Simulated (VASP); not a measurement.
# LuBi (Fm-3m) in VASP: single point with PBEsol

Aim: the single point of LuBi with PBEsol.

Everything below comes from runs of VASP 6.6.1. Logs are shortened: lines on timing, memory, paths and dates and some standing lists are left out, and cuts for length are marked.

## (1) The cell of the first run

The structure is cubic, space group Fm-3m (No. 225). Conventional cell: a = 6.204 Å, b = 6.204 Å, c = 6.204 Å, α = 90.00°, β = 90.00°, γ = 90.00°. Lu (site symmetry m-3m) has 6 Bi at 3.10 Å within 4.1 Å. Within 4.1 Å of Bi (site symmetry m-3m) lie 6 Lu at 3.10 Å.

## (2) Single point, PBEsol

Contents of INCAR:

```
SYSTEM = LuBi
ALGO = Normal
EDIFF = 1E-6
ENCUT = 600
GGA = PS
GGA_COMPAT = .False.
ISIF = 2
ISMEAR = -1
LASPH = .True.
LCHARG = .False.
LREAL = .False.
LWAVE = .False.
NBANDS = 27
NELM = 120
PREC = Accurate
SIGMA = 0.0544
```

Contents of KPOINTS:

```
k-points
0
Gamma
  8 8 8
  0 0 0
```

Contents of POSCAR:

```
LuBi
1.0
    0.0000000000      3.1019669897      3.1019669897
    3.1019669897      0.0000000000      3.1019669897
    3.1019669897      3.1019669897      0.0000000000
Lu Bi
1 1
Direct
    0.5000000000      0.5000000000      0.5000000000
    0.0000000000      0.0000000000      0.0000000000
```

Potentials or basis: VASP PAW PBE potentials, release 64 (Lu, Bi_d).

Started as:

```sh
> cat potpaw_PBE.64/Lu/POTCAR potpaw_PBE.64/Bi_d/POTCAR > POTCAR
> mpirun -np 1 vasp_std > vasp.out
```

OUTCAR:

```text
SYSTEM = LuBi
   EDIFF = 1E-6
   ENCUT = 600
   GGA = PS
   ISIF = 2
   ISMEAR = -1
   LASPH = .True.
   LREAL = .False.
   NELM = 120
   PREC = Accurate

 ion  position               nearest neighbor table
   1  0.500  0.500  0.500-   2 3.10   2 3.10   2 3.10   2 3.10   2 3.10   2 3.10
   2  0.000  0.000  0.000-   1 3.10   1 3.10   1 3.10   1 3.10   1 3.10   1 3.10

  LATTYP: Found a face centered cubic cell.
 ALAT       =     6.2039339794

  Lattice vectors:

 A1 = (   0.0000000000,   3.1019669897,   3.1019669897)
 A2 = (   3.1019669897,   0.0000000000,   3.1019669897)
 A3 = (   3.1019669897,   3.1019669897,   0.0000000000)

Analysis of symmetry for initial positions (statically):
=====================================================================
 Subroutine PRICEL returns:
 Original cell was already a primitive cell.

 Routine SETGRP: Setting up the symmetry group for a
 face centered cubic supercell.

 Subroutine GETGRP returns: Found 48 space group operations
 (whereof 48 operations were pure point group operations)
 out of a pool of 48 trial point group operations.

The static configuration has the point symmetry O_h .

Analysis of symmetry for dynamics (positions and initial velocities):
=====================================================================
 Subroutine PRICEL returns:
 Original cell was already a primitive cell.

 Routine SETGRP: Setting up the symmetry group for a
 face centered cubic supercell.

 Subroutine GETGRP returns: Found 48 space group operations
 (whereof 48 operations were pure point group operations)
 out of a pool of 48 trial point group operations.

The dynamic configuration has the point symmetry O_h .

 Subroutine INISYM returns: Found 48 space group operations
 (whereof 48 operations are pure point group operations),
 and found     1 'primitive' translations

----------------------------------------------------------------------------------------

                                     Primitive cell

  volume of cell :      59.6955

  direct lattice vectors                    reciprocal lattice vectors
     0.000000000  3.101966990  3.101966990    -0.161188047  0.161188047  0.161188047
     3.101966990  0.000000000  3.101966990     0.161188047 -0.161188047  0.161188047
     3.101966990  3.101966990  0.000000000     0.161188047  0.161188047 -0.161188047

  length of vectors
     4.386843787  4.386843787  4.386843787     0.279185886  0.279185886  0.279185886

  position of ions in fractional coordinates (direct lattice)
     0.500000000  0.500000000  0.500000000
     0.000000000  0.000000000  0.000000000

  ion indices of the primitive-cell ions
   primitive index   ion index
                 1           1
                 2           2

----------------------------------------------------------------------------------------

 KPOINTS: k-points

Automatic generation of k-mesh.
 Grid dimensions read from file:
 generate k-points for:    8    8    8

 Generating k-lattice:

  Cartesian coordinates                     Fractional coordinates (reciprocal lattice)
    -0.020148506  0.020148506  0.020148506     0.125000000  0.000000000  0.000000000
     0.020148506 -0.020148506  0.020148506     0.000000000  0.125000000  0.000000000
     0.020148506  0.020148506 -0.020148506     0.000000000  0.000000000  0.125000000

  Length of vectors
     0.034898236  0.034898236  0.034898236

  Shift w.r.t. Gamma in fractional coordinates (k-lattice)
     0.000000000  0.000000000  0.000000000

 Subroutine IBZKPT returns following result:
 ===========================================

 Found     29 irreducible k-points:

 Following reciprocal coordinates:
            Coordinates               Weight
  0.000000  0.000000  0.000000      1.000000
  0.125000  0.000000  0.000000      8.000000
  0.250000  0.000000  0.000000      8.000000
  0.375000  0.000000  0.000000      8.000000
  0.500000  0.000000  0.000000      4.000000
  0.125000  0.125000  0.000000      6.000000
[... 16 lines left out ...]
  0.500000  0.250000  0.125000     48.000000
 -0.375000  0.250000  0.125000     24.000000
 [... further k-points ...]
   k-points           NKPTS =     29   k-points in BZ     NKDIM =     29   number of bands    NBANDS=     27
   number of dos      NEDOS =    301   number of ions     NIONS =      2
   total plane-waves  NPLWV =  46656
   dimension x,y,z NGX =    36 NGY =   36 NGZ =   36
   dimension x,y,z NGXF=    72 NGYF=   72 NGZF=   72
   ions per type =               1   1
   NGX,Y,Z   is equivalent  to a cutoff of  13.64, 13.64, 13.64 a.u.
   NGXF,Y,Z  is equivalent  to a cutoff of  27.29, 27.29, 27.29 a.u.
 SYSTEM =  LuBi
   PREC   = accura    normal or accurate (medium, high low for compatibility)
   ISTART =      0    job   : 0-new  1-cont  2-samecut
   ICHARG =      2    charge: 1-file 2-atom 10-const
   ISPIN  =      1    spin polarized calculation?
   LNONCOLLINEAR =      F non collinear calculations
   LSORBIT =      F    spin-orbit coupling
   LASPH  =      T    aspherical Exc in radial PAW
   ENCUT  =  600.0 eV  44.10 Ry    6.64 a.u.   8.76  8.76  8.76*2*pi/ulx,y,z
   NELM   =    120;   NELMIN=  2; NELMDL= -5     # of ELM steps
   EDIFF  = 0.1E-05   stopping-criterion for ELM
   LREAL  =      F    real-space projection
   EDIFFG = 0.1E-04   stopping-criterion for IOM
   NSW    =      0    number of steps for IOM
   IBRION =     -1    ionic relax: 0-MD 1-quasi-New 2-CG
   NFREE  =      0    steps in history (QN), initial steepest desc. (CG)
   ISIF   =      2    stress and relaxation
   ISYM   =      2    0-nonsym 1-usesym 2-fastsym
   POTIM  = 0.5000    time-step for ionic-motion
   TEBEG  =    0.0;   TEEND  =   0.0 temperature during run
   PSTRESS=    0.0 pullay stress
   NELECT =      40.0000    total number of electrons
   NUPDOWN=      -1.0000    fix difference up-down
   EMIN   =  10.00;   EMAX   =-10.00  energy-range for DOS
   EFERMI =   0.00;   METHOD = LEGACY
   ISMEAR =    -1;   SIGMA  =   0.05  broadening in eV -4-tet -1-fermi 0-gaus
   EFERMI_NEDOS =   21; number of points for ismear=-14 and -15
   IALGO  =     38    algorithm
   IMIX   =      4    mixing-type and parameters
     AMIX     =   0.40;   BMIX     =  1.00
     AMIX_MAG =   1.60;   BMIX_MAG =  1.00
  volume/ion in A,a.u.               =      29.85       201.42
  Fermi-wavevector in a.u.,A,eV,Ry     =   1.432565  2.707155 27.922453  2.052242
  Thomas-Fermi vector in A             =   2.552179
   LORBIT       =      0    0 simple, 1 ext, 2 COOP (PROOUT), +10 PAW based schemes
   GGA     = PS    functional components
   LHFCALC =     F    Hartree Fock is set to
   AEXX    =    0.0000 exact exchange contribution
   IVDW    =     0    specifies the selected vdW correction
   LEPSILON=     F    determine dielectric tensor
   LRPA    =     F    only Hartree local field effects (RPA)
 non-spin polarized calculation
  energy-cutoff  :      600.00
  volume of cell :       59.70
 maximum number of plane-waves:      2012
   NGX = 17   NGY = 17   NGZ = 17

 number of electron      40.0000003 magnetization

 Free energy of the ion-electron system (eV)
  ---------------------------------------------------
  ext. energy  EPLUGINS =         0.00000000
  ---------------------------------------------------
  free energy    TOTEN  =       -10.76360810 eV

  energy without entropy =      -10.75911648  energy(sigma->0) =      -10.76136229

 E-fermi :   5.0357     XC(G=0): -10.5188

 val. band max:        4.9984842628   @ k =   0.1250   0.1250   0.0000
 cond. band min:       5.2021646993   @ k =   0.5000   0.3750   0.0000
 fundamental gap:      0.2036804364
 Fermi energy:         5.0357055923

 k-point     1 :       0.0000    0.0000    0.0000
  band No.  band energies     occupation
      1     -51.8907      2.00000
      2     -22.5307      2.00000
      3     -22.5307      2.00000
      4     -22.5307      2.00000
      5     -17.0555      2.00000
      6     -17.0555      2.00000
[... 19 lines left out ...]
     26       6.9633      0.00000
     27      11.2167      0.00000

 k-point     2 :       0.1250    0.0000    0.0000
  band No.  band energies     occupation
      1     -51.8906      2.00000
      2     -22.5382      2.00000
      3     -22.5334      2.00000
      4     -22.5334      2.00000
      5     -17.0503      2.00000
      6     -17.0503      2.00000
[... 19 lines left out ...]
     26       8.7232      0.00000
     27      11.7044      0.00000

 k-point     3 :       0.2500    0.0000    0.0000
  band No.  band energies     occupation
      1     -51.8903      2.00000
      2     -22.5561      2.00000
      3     -22.5400      2.00000
      4     -22.5400      2.00000
      5     -17.0377      2.00000
      6     -17.0377      2.00000
[... 19 lines left out ...]
     26      10.1916      0.00000
     27      12.1544      0.00000

 k-point     4 :       0.3750    0.0000    0.0000
  band No.  band energies     occupation
      1     -51.8900      2.00000
      2     -22.5740      2.00000
      3     -22.5466      2.00000
      4     -22.5466      2.00000
      5     -17.0252      2.00000
      6     -17.0252      2.00000
[... 19 lines left out ...]
     26      10.8468      0.00000
     27      12.4123      0.00000
[... 516 lines left out ...]
      4     -22.5421      2.00000
      5     -17.0447      2.00000
      6     -17.0292      2.00000
[... 19 lines left out ...]
     26      10.7145      0.00000
     27      12.6221      0.00000

 k-point    23 :       0.5000    0.2500    0.1250
  band No.  band energies     occupation
      1     -51.8898      2.00000
      2     -22.5709      2.00000
      3     -22.5505      2.00000
      4     -22.5483      2.00000
      5     -17.0398      2.00000
      6     -17.0246      2.00000
[... 19 lines left out ...]
     26      10.9061      0.00000
     27      12.4369      0.00000

 k-point    24 :      -0.3750    0.2500    0.1250
  band No.  band energies     occupation
      1     -51.8897      2.00000
      2     -22.5728      2.00000
      3     -22.5540      2.00000
      4     -22.5507      2.00000
      5     -17.0372      2.00000
      6     -17.0234      2.00000
[... 19 lines left out ...]
     26      10.4693      0.00000
     27      13.0434      0.00000

 [... further k-points ...]

------------------------ aborting loop because EDIFF is reached ----------------------------------------

  FORCE on cell =-STRESS in cart. coord.  units (eV):
  Direction    XX          YY          ZZ          XY          YZ          ZX
  --------------------------------------------------------------------------------------
  -------------------------------------------------------------------------------------
  Total       -0.6839868     -0.6839868     -0.6839868      0.0000000      0.0000000      0.0000000
  in kB      -18.3576388    -18.3576388    -18.3576388      0.0000000      0.0000000      0.0000000
  external PRESSURE =     -18.3576388 kB  Pullay stress =       0.0000000 kB

 VOLUME and BASIS-vectors are now :
 -----------------------------------------------------------------------------
  energy-cutoff  :      600.00
  volume of cell :       59.70
      direct lattice vectors                 reciprocal lattice vectors
     0.000000000  3.101966990  3.101966990    -0.161188047  0.161188047  0.161188047
     3.101966990  0.000000000  3.101966990     0.161188047 -0.161188047  0.161188047
     3.101966990  3.101966990  0.000000000     0.161188047  0.161188047 -0.161188047

 POSITION                                       TOTAL-FORCE (eV/Angst)
 -----------------------------------------------------------------------------------
      3.10197      3.10197      3.10197         0.000000      0.000000      0.000000
      0.00000      0.00000      0.00000         0.000000      0.000000     -0.000000
 -----------------------------------------------------------------------------------
    total drift:                                0.000000      0.000000      0.000000

  FREE ENERGIE OF THE ION-ELECTRON SYSTEM (eV)
  ---------------------------------------------------
  free  energy   TOTEN  =       -10.7636081022 eV

  energy  without entropy=      -10.7591164828  energy(sigma->0) =      -10.76136229
```

It took 48 s on 1 thread of Intel Xeon 8481C, shared host; peak memory 0.25 GiB.

What came out:

* Free energy: -10.7636 eV
* Pressure: -1.8 GPa
* Band gap on the k mesh: zero (bands 20 and 21 overlap by 1.31 eV)

Levels at points of the mesh, in eV from the Fermi level:
| k point | band 16 | band 17 | band 18 | band 19 | band 20 | band 21 | band 22 | band 23 | band 24 | band 25 |
| --- | --- | --- | --- | --- | --- | --- | --- | --- | --- | --- |
| (0.00, 0.00, 0.00) | -5.57 | -5.57 | 0.87 | 0.87 | 0.87 | 1.13 | 1.13 | 1.13 | 1.90 | 1.93 |
| (0.50, 0.00, 0.00) | -5.57 | -5.56 | -4.92 | -1.84 | -1.84 | 2.62 | 2.81 | 2.81 | 2.88 | 5.90 |
| (0.50, 0.50, 0.00) | -5.58 | -5.58 | -3.40 | -0.97 | -0.97 | -0.44 | 1.29 | 2.76 | 3.55 | 3.55 |

Caveat: the PAW data sets were made with another functional, which shifts forces and pressure a little; spin-orbit coupling is left out, which moves the levels of the heavy elements.

The gap in the log of VASP goes by the Fermi energy; the results here count the filled bands.